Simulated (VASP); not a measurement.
# YB6 (Pm-3m) in VASP: settings compared

YB6 is run at these levels: LDA, PBEsol, BLYP+D3(BJ); tasks: single point.

Everything below comes from runs of VASP 6.6.1. Logs are shortened: lines on timing, memory, paths and dates and some standing lists are left out, and cuts for length are marked.

## Step 1: The cell of the first run

It takes space group Pm-3m (No. 221, cubic). Conventional cell: a = 4.042 Å, b = 4.042 Å, c = 4.042 Å, α = 90.00°, β = 90.00°, γ = 90.00°. Y (site symmetry m-3m) has 24 B at 2.97 Å and 6 Y at 4.04 Å within 4.1 Å. Within 2.1 Å of B (site symmetry 4mm) lie 5 B at 1.61 to 1.72 Å.

## Step 2: Single point, LDA

The input, INCAR:

```
PREC = Accurate
ENCUT = 520
EDIFF = 1E-6
ISMEAR = -1
SIGMA = 0.15
LREAL = False
LASPH = True
NELM = 60
ALGO = Normal
ISIF = 2
LWAVE = False
LCHARG = False
NBANDS = 24
```

The input, KPOINTS:

```
Automatic mesh
0
Gamma
  6 6 6
```

The input, POSCAR:

```
YB6
1.0
    4.0415333630      0.0000000000      0.0000000000
    0.0000000000      4.0415333630      0.0000000000
    0.0000000000      0.0000000000      4.0415333630
Y B
1 6
Direct
    0.0000000000      0.0000000000      0.0000000000
    0.1990298905      0.5000000000      0.5000000000
    0.5000000000      0.1990298905      0.5000000000
    0.8009701095      0.5000000000      0.5000000000
    0.5000000000      0.8009701095      0.5000000000
    0.5000000000      0.5000000000      0.1990298905
    0.5000000000      0.5000000000      0.8009701095
```

Potentials or basis: VASP PAW LDA potentials, release 64 (Y_sv, B).

The run is started by

```sh
$ cat potpaw_LDA.64/Y_sv/POTCAR potpaw_LDA.64/B/POTCAR > POTCAR
$ mpirun -np 1 vasp_std > vasp.out
```

OUTCAR:

```text
PREC = Accurate
   ENCUT = 520
   EDIFF = 1E-6
   ISMEAR = -1
   LREAL = False
   LASPH = True
   NELM = 60
   ISIF = 2

 ion  position               nearest neighbor table
   1  0.000  0.000  0.000-   2 2.97   3 2.97   4 2.97   5 2.97   6 2.97   7 2.97   2 2.97   3 2.97
                             4 2.97   5 2.97   2 2.97   4 2.97   6 2.97   7 2.97   2 2.97   4 2.97
   2  0.199  0.500  0.500-   4 1.61   3 1.72   5 1.72   6 1.72   7 1.72   1 2.97   1 2.97   1 2.97
                             1 2.97
   3  0.500  0.199  0.500-   5 1.61   4 1.72   2 1.72   6 1.72   7 1.72   1 2.97   1 2.97   1 2.97
                             1 2.97
   4  0.801  0.500  0.500-   2 1.61   3 1.72   5 1.72   6 1.72   7 1.72   1 2.97   1 2.97   1 2.97
                             1 2.97
   5  0.500  0.801  0.500-   3 1.61   2 1.72   4 1.72   6 1.72   7 1.72   1 2.97   1 2.97   1 2.97
                             1 2.97
   6  0.500  0.500  0.199-   7 1.61   3 1.72   4 1.72   5 1.72   2 1.72   1 2.97   1 2.97   1 2.97
                             1 2.97
   7  0.500  0.500  0.801-   6 1.61   3 1.72   4 1.72   5 1.72   2 1.72   1 2.97   1 2.97   1 2.97
                             1 2.97

  LATTYP: Found a simple cubic cell.
 ALAT       =     4.0415333630

  Lattice vectors:

 A1 = (   4.0415333630,   0.0000000000,   0.0000000000)
 A2 = (   0.0000000000,   4.0415333630,   0.0000000000)
 A3 = (   0.0000000000,   0.0000000000,   4.0415333630)

Analysis of symmetry for initial positions (statically):
=====================================================================
 Subroutine PRICEL returns:
 Original cell was already a primitive cell.

 Routine SETGRP: Setting up the symmetry group for a
 simple cubic supercell.

 Subroutine GETGRP returns: Found 48 space group operations
 (whereof 48 operations were pure point group operations)
 out of a pool of 48 trial point group operations.

The static configuration has the point symmetry O_h .

Analysis of symmetry for dynamics (positions and initial velocities):
=====================================================================
 Subroutine PRICEL returns:
 Original cell was already a primitive cell.

 Routine SETGRP: Setting up the symmetry group for a
 simple cubic supercell.

 Subroutine GETGRP returns: Found 48 space group operations
 (whereof 48 operations were pure point group operations)
 out of a pool of 48 trial point group operations.

The dynamic configuration has the point symmetry O_h .

 Subroutine INISYM returns: Found 48 space group operations
 (whereof 48 operations are pure point group operations),
 and found     1 'primitive' translations

----------------------------------------------------------------------------------------

                                     Primitive cell

  volume of cell :      66.0144

  direct lattice vectors                    reciprocal lattice vectors
     4.041533363  0.000000000  0.000000000     0.247430841  0.000000000  0.000000000
     0.000000000  4.041533363  0.000000000     0.000000000  0.247430841  0.000000000
     0.000000000  0.000000000  4.041533363     0.000000000  0.000000000  0.247430841

  length of vectors
     4.041533363  4.041533363  4.041533363     0.247430841  0.247430841  0.247430841

  position of ions in fractional coordinates (direct lattice)
     0.000000000  0.000000000  0.000000000
     0.199029891  0.500000000  0.500000000
     0.500000000  0.199029891  0.500000000
     0.800970109  0.500000000  0.500000000
     0.500000000  0.800970109  0.500000000
     0.500000000  0.500000000  0.199029891
     0.500000000  0.500000000  0.800970109

  ion indices of the primitive-cell ions
   primitive index   ion index
                 1           1
                 2           2
                 3           3
                 4           4
                 5           5
                 6           6
                 7           7

----------------------------------------------------------------------------------------

 KPOINTS: Automatic mesh

Automatic generation of k-mesh.
 Grid dimensions read from file:
 generate k-points for:    6    6    6

 Generating k-lattice:

  Cartesian coordinates                     Fractional coordinates (reciprocal lattice)
     0.041238474  0.000000000  0.000000000     0.166666667  0.000000000  0.000000000
     0.000000000  0.041238474  0.000000000     0.000000000  0.166666667  0.000000000
     0.000000000  0.000000000  0.041238474     0.000000000  0.000000000  0.166666667

  Length of vectors
     0.041238474  0.041238474  0.041238474

  Shift w.r.t. Gamma in fractional coordinates (k-lattice)
     0.000000000  0.000000000  0.000000000

 Subroutine IBZKPT returns following result:
 ===========================================

 Found     20 irreducible k-points:

 Following reciprocal coordinates:
            Coordinates               Weight
  0.000000  0.000000  0.000000      1.000000
  0.166667  0.000000  0.000000      6.000000
  0.333333  0.000000  0.000000      6.000000
  0.500000  0.000000  0.000000      3.000000
  0.166667  0.166667  0.000000     12.000000
  0.333333  0.166667  0.000000     24.000000
[... 12 lines left out ...]
  0.500000  0.500000  0.333333      6.000000
  0.500000  0.500000  0.500000      1.000000
   k-points           NKPTS =     20   k-points in BZ     NKDIM =     20   number of bands    NBANDS=     24
   number of dos      NEDOS =    301   number of ions     NIONS =      7
   total plane-waves  NPLWV =  27000
   dimension x,y,z NGX =    30 NGY =   30 NGZ =   30
   dimension x,y,z NGXF=    60 NGYF=   60 NGZF=   60
   ions per type =               1   6
   NGX,Y,Z   is equivalent  to a cutoff of  12.34, 12.34, 12.34 a.u.
   NGXF,Y,Z  is equivalent  to a cutoff of  24.68, 24.68, 24.68 a.u.
 SYSTEM =  unknown system
   PREC   = accura    normal or accurate (medium, high low for compatibility)
   ISTART =      0    job   : 0-new  1-cont  2-samecut
   ICHARG =      2    charge: 1-file 2-atom 10-const
   ISPIN  =      1    spin polarized calculation?
   LNONCOLLINEAR =      F non collinear calculations
   LSORBIT =      F    spin-orbit coupling
   LASPH  =      T    aspherical Exc in radial PAW
   ENCUT  =  520.0 eV  38.22 Ry    6.18 a.u.   7.51  7.51  7.51*2*pi/ulx,y,z
   NELM   =     60;   NELMIN=  2; NELMDL= -5     # of ELM steps
   EDIFF  = 0.1E-05   stopping-criterion for ELM
   LREAL  =      F    real-space projection
   EDIFFG = 0.1E-04   stopping-criterion for IOM
   NSW    =      0    number of steps for IOM
   IBRION =     -1    ionic relax: 0-MD 1-quasi-New 2-CG
   NFREE  =      0    steps in history (QN), initial steepest desc. (CG)
   ISIF   =      2    stress and relaxation
   ISYM   =      2    0-nonsym 1-usesym 2-fastsym
   POTIM  = 0.5000    time-step for ionic-motion
   TEBEG  =    0.0;   TEEND  =   0.0 temperature during run
   PSTRESS=    0.0 pullay stress
   NELECT =      29.0000    total number of electrons
   NUPDOWN=      -1.0000    fix difference up-down
   EMIN   =  10.00;   EMAX   =-10.00  energy-range for DOS
   EFERMI =   0.00;   METHOD = LEGACY
   ISMEAR =    -1;   SIGMA  =   0.15  broadening in eV -4-tet -1-fermi 0-gaus
   EFERMI_NEDOS =   21; number of points for ismear=-14 and -15
   IALGO  =     38    algorithm
   IMIX   =      4    mixing-type and parameters
     AMIX     =   0.40;   BMIX     =  1.00
     AMIX_MAG =   1.60;   BMIX_MAG =  1.00
  volume/ion in A,a.u.               =       9.43        63.64
  Fermi-wavevector in a.u.,A,eV,Ry     =   1.244499  2.351763 21.072411  1.548779
  Thomas-Fermi vector in A             =   2.378763
   LORBIT       =      0    0 simple, 1 ext, 2 COOP (PROOUT), +10 PAW based schemes
   GGA     = CA    functional components
   LHFCALC =     F    Hartree Fock is set to
   AEXX    =    0.0000 exact exchange contribution
   IVDW    =     0    specifies the selected vdW correction
   LEPSILON=     F    determine dielectric tensor
   LRPA    =     F    only Hartree local field effects (RPA)
 non-spin polarized calculation
  energy-cutoff  :      520.00
  volume of cell :       66.01
 maximum number of plane-waves:      1800
   NGX = 15   NGY = 15   NGZ = 15

 number of electron      28.9999999 magnetization

 Free energy of the ion-electron system (eV)
  ---------------------------------------------------
  ext. energy  EPLUGINS =         0.00000000
  ---------------------------------------------------
  free energy    TOTEN  =       -54.64881394 eV

  energy without entropy =      -54.58560467  energy(sigma->0) =      -54.61720930

 E-fermi :   6.8316     XC(G=0): -11.5119

 val. band max:        6.8194207452   @ k =   0.1667   0.1667   0.0000
 cond. band min:       6.9642232180   @ k =   0.1667   0.1667   0.0000
 fundamental gap:      0.1448024728
 Fermi energy:         6.8315643922

 k-point     1 :       0.0000    0.0000    0.0000
  band No.  band energies     occupation
      1     -36.9915      2.00000
      2     -17.0602      2.00000
      3     -17.0602      2.00000
      4     -17.0602      2.00000
      5      -9.3668      2.00000
      6      -1.9497      2.00000
[... 16 lines left out ...]
     23      11.4442      0.00000
     24      13.1717      0.00000

 k-point     2 :       0.1667    0.0000    0.0000
  band No.  band energies     occupation
      1     -36.9902      2.00000
      2     -17.0945      2.00000
      3     -17.0563      2.00000
      4     -17.0563      2.00000
      5      -9.2548      2.00000
      6      -2.9204      2.00000
[... 16 lines left out ...]
     23      10.7254      0.00000
     24      13.9529      0.00000
[... 457 lines left out ...]
     23      12.4502      0.00000
     24      13.5954      0.00000

 k-point    20 :       0.5000    0.5000    0.5000
  band No.  band energies     occupation
      1     -36.9762      2.00000
      2     -17.1446      2.00000
      3     -17.1446      2.00000
      4     -17.1446      2.00000
      5      -8.4049      2.00000
      6      -3.4145      2.00000
[... 16 lines left out ...]
     23      13.2400      0.00000
     24      13.2400      0.00000

------------------------ aborting loop because EDIFF is reached ----------------------------------------

  FORCE on cell =-STRESS in cart. coord.  units (eV):
  Direction    XX          YY          ZZ          XY          YZ          ZX
  --------------------------------------------------------------------------------------
  -------------------------------------------------------------------------------------
  Total        0.0883769      0.0883769      0.0883769     -0.0000000      0.0000000      0.0000000
  in kB        2.1449188      2.1449188      2.1449188     -0.0000000      0.0000000      0.0000000
  external PRESSURE =       2.1449188 kB  Pullay stress =       0.0000000 kB

 VOLUME and BASIS-vectors are now :
 -----------------------------------------------------------------------------
  energy-cutoff  :      520.00
  volume of cell :       66.01
      direct lattice vectors                 reciprocal lattice vectors
     4.041533363  0.000000000  0.000000000     0.247430841  0.000000000  0.000000000
     0.000000000  4.041533363  0.000000000     0.000000000  0.247430841  0.000000000
     0.000000000  0.000000000  4.041533363     0.000000000  0.000000000  0.247430841

 POSITION                                       TOTAL-FORCE (eV/Angst)
 -----------------------------------------------------------------------------------
      0.00000      0.00000      0.00000        -0.000000     -0.000000      0.000000
      0.80439      2.02077      2.02077        -0.026093     -0.000000     -0.000000
      2.02077      0.80439      2.02077        -0.000000     -0.026093      0.000000
      3.23715      2.02077      2.02077         0.026093     -0.000000      0.000000
      2.02077      3.23715      2.02077        -0.000000      0.026093     -0.000000
      2.02077      2.02077      0.80439        -0.000000     -0.000000     -0.026093
      2.02077      2.02077      3.23715        -0.000000     -0.000000      0.026093
 -----------------------------------------------------------------------------------
    total drift:                                0.000000      0.000000      0.000000

  FREE ENERGIE OF THE ION-ELECTRON SYSTEM (eV)
  ---------------------------------------------------
  free  energy   TOTEN  =       -54.6488139380 eV

  energy  without entropy=      -54.5856046676  energy(sigma->0) =      -54.61720930
```

Wall time 19 s (1 thread of Intel Xeon Platinum 8488C (Sapphire Rapids), shared host); peak memory 0.17 GiB.

Results:

* Free energy: -54.6488 eV
* Pressure: 0.2 GPa
* Largest force: 0.026 eV/Å
* Band gap on the k mesh: zero (an odd number of electrons rules out a gap without spin polarisation)

Forces in eV/Å, atoms in the order of the input:
```
Y    0.000  0.000  0.000
B   -0.026  0.000  0.000
B    0.000 -0.026  0.000
B    0.026  0.000  0.000
B    0.000  0.026  0.000
B    0.000  0.000 -0.026
B    0.000  0.000  0.026
```

[end of part 1 of 2]

The gap in the log of VASP goes by the Fermi energy; the results here count the filled bands.